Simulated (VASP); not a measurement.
Wanted: the native input for a VASP 6.6.1 run.

- Task: single point
- Functional: r2SCAN
- Potentials or basis: VASP PAW PBE potentials, release 64 (Si)
- Cutoff: 520 eV
- k mesh: 24 × 22 × 14
- Occupations: gaussian, width 0.15 eV
- Spin: no spin polarisation
- Dipole correction: no
- Further INCAR settings: ALGO = Normal; EDIFF = 1e-07; NBANDS = 11

The system is Si.

```
Si
1.0
     0.00000    0.00000    2.49380
     2.62900    0.00000    0.00000
     0.00000    4.55356    0.00000
Si
2
Direct
  0.00000 0.00000 0.00000
  0.00000 0.50000 0.50000
```

One way to write it, as run:

POSCAR

```
Si
1.0
    0.0000000000      0.0000000000      2.4937990725
    2.6290009028      0.0000000000      0.0000000000
   -0.0000000001      4.5535631368      0.0000000000
Si
2
Direct
    0.0000000000      0.0000000000      0.0000000000
    0.0000000000      0.5000000000      0.5000000000
```

INCAR.step1

```
  PREC = Accurate
  ENCUT = 520
  ISMEAR = 0
  SIGMA = 0.15
  LREAL = F
  LASPH = T
  NELM = 60
  NBANDS = 11
  GGA = PE
  ALGO = Normal
  EDIFF = 1E-4
  LWAVE = T
  LCHARG = F
```

INCAR.step2

```
  PREC = Accurate
  ENCUT = 520
  EDIFF = 1E-7
  ISMEAR = 0
  SIGMA = 0.15
  LREAL = F
  LASPH = T
  NELM = 60
  ALGO = Normal
  ISIF = 2
  LWAVE = F
  LCHARG = F
  METAGGA = R2SCAN
  LMIXTAU = T
  NBANDS = 11
  ISTART = 1
```

KPOINTS

```
regular mesh
0
Gamma
  24 22 14
```

Potentials or basis: VASP PAW PBE potentials, release 64 (Si).

Launch:

```sh
$ cat potpaw_PBE.64/Si/POTCAR > POTCAR
$ cp INCAR.step1 INCAR
$ mpirun -np 1 vasp_std > vasp.out
$ cp INCAR.step2 INCAR
$ mpirun -np 1 vasp_std > vasp.out
```

It gave:

```
Pressure               : -0.1 GPa
Band gap on the k mesh : zero (band 4 reaches 15.33 eV, above the bottom of band 5 at 7.45 eV)
```

Caveat: the PAW data sets were made with another functional, which shifts forces and pressure a little.

Run time: 13 min on 1 thread of AMD EPYC 9R45 96-Core Processor (Zen 5) (shared host), peak memory 0.37 GiB.
